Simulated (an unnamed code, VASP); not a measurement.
# Cross-check of CuI between VASP and the unnamed code

Wanted: the spread between two codes on one cell, functional and k mesh. The cell is taken from a series of VASP runs on this material, whose earlier steps may have relaxed, scaled or displaced it; both programs get it as it stands.

Method: plane waves, with VASP 6.6.1 beside it; zone-centre phonons at PBEsol and zone-centre phonons at PBEsol with D3(BJ), in the unnamed code.

## (1) The structure

The structure is cubic, space group F-43m (No. 216). Conventional cell: a = 5.938 Å, b = 5.938 Å, c = 5.938 Å, α = 90.00°, β = 90.00°, γ = 90.00°. I has 4 Cu at 2.57 Å nearest. Nearest to Cu lie 4 I at 2.57 Å. Farther neighbours and most contacts between anions are not listed.

## (2) the unnamed code: zone-centre phonons, PBEsol

The unnamed code runs on its default PAW (the set named soft_2) files.

Second derivatives magnify differences that forces hide, and they need a tight electronic threshold.

Input file input.yaml:

```yaml
crystal:
  lattice:
    - [0.0, 2.9689493459, 2.9689493459]
    - [2.9689493459, 0.0, 2.9689493459]
    - [2.9689493459, 2.9689493459, 0.0]
  atoms:
    - { symbol: I, position: [0.0, 0.0, 0.0] }
    - { symbol: Cu, position: [0.75, 0.75, 0.75] }
hamiltonian:
  xc: pbesol
  pseudopotentials: { kind: paw }
kpoints:
  mp_grid: { grid: [10, 10, 10] }
scf:
  occupations: { method: fixed }
phonons:
  method: dfpt
  qpoints: [[0, 0, 0]]
  dielectric: true
  rigid_motions: translations
```

Launch:

```
$ dft run input.yaml --threads 4 --pin off --max-ram 9216MiB --backend cpu --events-out ev --progress --plain --runs-dir out
```

Numbers of over 12 decimals in the logs are rounded to 6 here.

The log of the run:

```text
Engine: dft, aarch64-unknown-linux-gnu
Pseudopotentials: kind: paw
Pseudopotential: I, paw, valence charge 17, recommended cutoff 420 eV (normal), I.paw
Pseudopotential: Cu, paw, valence charge 19, recommended cutoff 420 eV (normal), Cu.paw
Functional definition: PBEsol
  exchange = pbesol_x
  correlation = pbesol_c
Crystal: 2 atoms, lattice volume = 52.341 Å³
Basis set: ecut = 420 eV, 965 PW (Γ), exchange–correlation on 60×60×60 points (8 copies of the dense FFT grid, shifted against one another)
Bands: 22, of which v1, the nominal top of the filled ones, is band 18 counted from 1 (17 counted from 0)
Symmetry: 24 space group operations
k-points: 171 of 1000 (irreducible under 4 space group operations, time reversal used)
Non-local potential: I, projectors of the file, l = 0: 2, l = 1: 2, l = 2: 2, l = 3: 2
Non-local potential: Cu, projectors of the file, l = 0: 3, l = 1: 2, l = 2: 3, l = 3: 1
PAW form: soft (Blöchl's): semilocal exchange-correlation on the pseudo side does not see the compensation charge
PAW frozen core: I, regenerated for the run's functional, and the local potential with it (the file was generated under x = pbe(κ = 0.804, μ = 0.219515), c = pbe(β = 0.066725))
PAW frozen core: Cu, regenerated for the run's functional, and the local potential with it (the file was generated under x = pbe(κ = 0.804, μ = 0.219515), c = pbe(β = 0.066725))
PAW one-centre angular grid: I, 590 points (default); XC on 64 Gauss nodes
PAW one-centre angular grid: Cu, 590 points (default); XC on 64 Gauss nodes
Initial density: superposition of atomic densities (neutral atoms: chi_scale 0, normalization atom), corrected by the library's trained network
Initial wavefunctions: pseudopotential atomic-orbital guess
Functional: x = pbesol(κ = 0.804, μ = 0.123457), c = pbesol(β = 0.046)
SCF iter   1: F=—  HF=-14021.295828 eV  |F-HF|=—  |Δ(HF+E_count)|=         —  Δρ=8.73e-3  dr2=2.33e-2  ethr=1.77e-3  ⟨swp⟩=5.0  Hψ=15386  notcnv=0  defer=329
preconditioner: auto → none  [insulator: Δε(μ)=1.091 eV  Ē_g=9.160 eV  n_scr=14 (ndim 8)  ℏωp=21.8 eV  f_vac=0.161  ε∞_Penn≈6.7]
SCF iter   2: F=—  HF=-14021.300592 eV  |F-HF|=—  |Δ(HF+E_count)|=   4.76e-3  Δρ=1.13e-2  dr2=4.37e-2  ethr=6.47e-5  ⟨swp⟩=2.1  Hψ=8572  notcnv=0  defer=336
SCF iter   3: F=—  HF=-14021.289767 eV  |F-HF|=—  |Δ(HF+E_count)|=   1.08e-2  Δρ=1.78e-3  dr2=9.08e-4  ethr=6.47e-5  ⟨swp⟩=2.0  Hψ=6950  notcnv=0  defer=336
SCF iter   4: F=—  HF=-14021.289701 eV  |F-HF|=—  |Δ(HF+E_count)|=   6.64e-5  Δρ=3.79e-4  dr2=3.81e-5  ethr=2.52e-6  ⟨swp⟩=2.0  Hψ=6207  notcnv=0  defer=334
SCF iter   5: F=—  HF=-14021.289718 eV  |F-HF|=—  |Δ(HF+E_count)|=   1.78e-5  Δρ=3.54e-5  dr2=3.86e-7  ethr=1.06e-7  ⟨swp⟩=2.0  Hψ=5008  notcnv=0  defer=334
SCF iter   6: F=—  HF=-14021.289717 eV  |F-HF|=—  |Δ(HF+E_count)|=   1.28e-6  Δρ=7.43e-6  dr2=3.23e-8  ethr=1.07e-9  ⟨swp⟩=2.0  Hψ=6840  notcnv=0  defer=333
SCF iter   7: F=—  HF=-14021.289717 eV  |F-HF|=—  |Δ(HF+E_count)|=   2.33e-8  Δρ=2.11e-6  dr2=1.71e-9  ethr=8.98e-11  ⟨swp⟩=2.0  Hψ=6669  notcnv=0  defer=331
SCF iter   8: F=-14021.289717 eV  HF=-14021.289717 eV  |F-HF|=4.91e-11  |Δ(HF+E_count)|=  9.26e-10  Δρ=4.29e-7  dr2=5.30e-11  ethr=1.00e-12  ⟨swp⟩=8.6  Hψ=26079  notcnv=0
SCF 1 converged in 8 iterations: F = -14021.289717 eV  dr2 = 5.30e-11
  greatest PAW one-centre occupation: 1.000 electrons in one spin orbital (limit 2), on the Cu atom at site 1 (counted from 0), in its partial waves of l = 0
NSCF: frozen V_eff on 2 k-points
DFPT response loops at Γ: preconditioner auto → none (the input reference at scf.mixing.eps_inf says where Resta's filter doesn't serve); β = 0.50; Broyden in place of MSR1
── the response to a field inside a basis, on 10×10×10 k-points: an SCF that follows is theirs, and a resumed run solves both again ──
Bands: 19, of which v1, the nominal top of the filled ones, is band 18 counted from 1 (17 counted from 0)
k-points: 110 of 1000 (irreducible under 6 space group operations, time reversal used)
Initial density: handed on by an earlier stage of this run
Initial wavefunctions: pseudopotential atomic-orbital guess (no wavefunctions were taken with the density)
Eigensolver: Dense (110 Hₖ)
SCF iter   1: F=—  HF=-14021.288424 eV  |F-HF|=—  |Δ(HF+E_count)|=         —  Δρ=1.09e-4  dr2=1.38e-6  ethr=1.00e-1
preconditioner: auto → none  [insulator: Δε(μ)=1.389 eV  Ē_g=7.162 eV  n_scr=14 (ndim 8)  ℏωp=21.8 eV  f_vac=0.154  ε∞_Penn≈10.2]
SCF iter   2: F=—  HF=-14021.288425 eV  |F-HF|=—  |Δ(HF+E_count)|=   1.55e-6  Δρ=1.71e-4  dr2=8.75e-6  ethr=3.83e-9
SCF iter   3: F=—  HF=-14021.288428 eV  |F-HF|=—  |Δ(HF+E_count)|=   3.05e-6  Δρ=1.99e-4  dr2=1.36e-5  ethr=3.83e-9
SCF iter   4: F=-14021.288425 eV  HF=-14021.288425 eV  |F-HF|=9.19e-10  |Δ(HF+E_count)|=   3.55e-6  Δρ=1.09e-5  dr2=2.34e-8  ethr=3.83e-9
SCF 1 converged in 4 iterations: F = -14021.288425 eV  dr2 = 2.34e-8
DFPT response loops at Γ: mixed as the last ones told, above
WARN: field response: ε∞ stands inside a basis, on 10×10×10 points; the force constants stand on the 10×10×10 k-mesh, whose period is 13.75 times the interband length at k = (0.0000, 0.0000, 0.0000), direct gap 1.175 eV, under 14: take them and everything formed from them as unconverged, and compare with a denser kpoints.mp_grid
SCF converged after 8 iterations
Free energy (F): -14021.289717 eV
Harris-Foulkes:  -14021.289717 eV  (|F-HF|=4.91e-11)
Internal energy: -14021.289717 eV  (E = F + TS)
E sigma→0 (E₀):  -14021.289717 eV
Fermi energy:    8.939375 eV
--- Per-component energies (eV) ---
  E_band       = -845.714449
  E_kinetic    = 490.754078
  E_local      = -7473.200267  (includes V_loc(G=0)·N_el)
  E_nonlocal   = 316.313625
  E_hartree    = 3475.268958
  E_xc         = -214.319655
  E_vxc        = -241.440182  (∫ρ·V_xc dr)
  E_paw        = -6375.073337  (= ΣΔE_a)
  E_vpaw       = -888.679562  (= ΣTr[D̂ρ^β])
  E_aug_tail   = 0.000390  (compensation charges beyond the density's cutoff)
  E_ewald      = -4241.651854
  E_core_change = 0.618344  (= ΣΔE_core)
  E_smearing   = -0.000000  (= −TS)
  E_closure    = -0.000000  (closes the sum)
  Σ components = -14021.289717   (vs F -14021.289717, Δ=0.00e0)
--- Band table (eV; the first three rows and the last of 171) ---
  k-point 0: bands = [... 14 lower, 6.7951, 8.9394, 8.9394, 8.9394, 10.1141, 13.7085, 13.7085, 13.7085]
  k-point 1: bands = [... 14 lower, 6.7899, 8.4065, 8.8491, 8.8491, 10.6686, 13.6266, 13.8698, 13.8698]
  k-point 2: bands = [... 14 lower, 6.7827, 7.7283, 8.6316, 8.6316, 11.1715, 13.9806, 14.1937, 14.1937]
  k-point 170: bands = [... 14 lower, 6.7760, 6.9299, 7.1116, 7.5141, 13.2449, 13.6529, 14.7473, 15.8895]
--- Phonons (Γ-DFPT): 2 representative perturbations + reference, on 171 of 1000 k-points (Σ response iterations 7) ---
  k mesh reduced under 4 symmetry operations, with k and −k counted as one. Each operation leaves every solved perturbation unchanged. A smaller set is not considered because the run solves the response to a homogeneous field
  ASR residual: 1.953e-4 → 0.000e0 eV/Å²; symmetrization residual: 2.680e-5 eV/Å²
  ASR residual per site (eV/Å²): 8.40e-5 1.95e-4
  Γ frequencies (cm⁻¹): 0.00 0.00 0.00 144.85 144.85 144.85
  ε∞ (high-frequency dielectric tensor):
        6.702531     0.000000     0.000000
        0.000000     6.702531     0.000000
        0.000000     0.000000     6.702531
  ε⁰ (static dielectric tensor: ions relaxed, cell fixed):
        7.765483     0.000000     0.000000
        0.000000     7.765483     0.000000
        0.000000     0.000000     7.765483
  ε⁰ − ε∞ (ionic part):
        1.062952     0.000000     0.000000
        0.000000     1.062952     0.000000
        0.000000     0.000000     1.062952
  softest optical mode at Γ: 144.85 cm⁻¹; the repairs (sum rule, projections) moved no ω² at Γ by more than (1.23 cm⁻¹)²
  Born effective charges Z* (e; rows j = field, columns β = displacement):
    site 0:
        -1.00222   -0.00000    0.00000
         0.00000   -1.00222   -0.00000
        -0.00000   -0.00000   -1.00222
    site 1:
         1.00222    0.00000   -0.00000
        -0.00000    1.00222    0.00000
         0.00000    0.00000    1.00222
  Z* charge neutrality: 1.190e-4 e pre-enforcement
  solved inside a basis spanned on kpoints, on 10×10×10 k-points, its susceptibility summed on 14×14×14: ε∞ is read to err by 1.8e-2, Z* by 2.0e-2 e (field_mesh: kpoints solves on kpoints); Z* is corrected for what the basis lacks
  optical modes at Γ without the LO–TO term, one row a degenerate level:
      ω (cm⁻¹)  modes    IR ((D/Å)²/amu)
        144.85      3             1.6418
  optical modes at Γ + LO–TO along q̂ = [1.0000, 0.0000, 0.0000]:
      ω (cm⁻¹)  modes    IR ((D/Å)²/amu)
        144.85      2             1.0946
        155.91      1             0.5473
  optical modes at Γ + LO–TO along q̂ = [0.0000, 1.0000, 0.0000]:
      ω (cm⁻¹)  modes    IR ((D/Å)²/amu)
        144.85      2             1.0946
        155.91      1             0.5473
  optical modes at Γ + LO–TO along q̂ = [0.0000, 0.0000, 1.0000]:
      ω (cm⁻¹)  modes    IR ((D/Å)²/amu)
        144.85      2             1.0946
        155.91      1             0.5473
--- Phonons (arbitrary-q DFPT): 1 explicit q-point ---
  q = [0, 0, 0] (of the zone-centre solve; hermiticity 1.64e-5, symmetrization 9.27e-13): -0.00 0.00 0.00 144.85 144.85 144.85
  sum rule: each row above includes the acoustic sum rule's correction from the zone centre's row sums; it moved no ω² by more than (0.91 cm⁻¹)²
```

It took 45 s on 4 threads of Arm Neoverse V1, shared host; peak memory 1 GiB; 2.8 min of CPU time.

Reading the cycles: dr2 is the Hartree energy of the density residual (eV), the measure of convergence; HF is the Harris–Foulkes estimate of the energy, which meets the free energy F at convergence.

(Continued in part 2 of 3.)

[Lines on the potential files, build, host, timing and source positions are cut from VASP's logs without a mark.]

[Logs are printed without paths, hosts, clocks, repeated set-up lines and the standing remarks that a program may print on its own settings, such as how far it seeks lower states.]

[Hosts, paths, dates, database ids (printed as entryN), source tags and the programs' standing remarks are cut or masked in the printed files.]
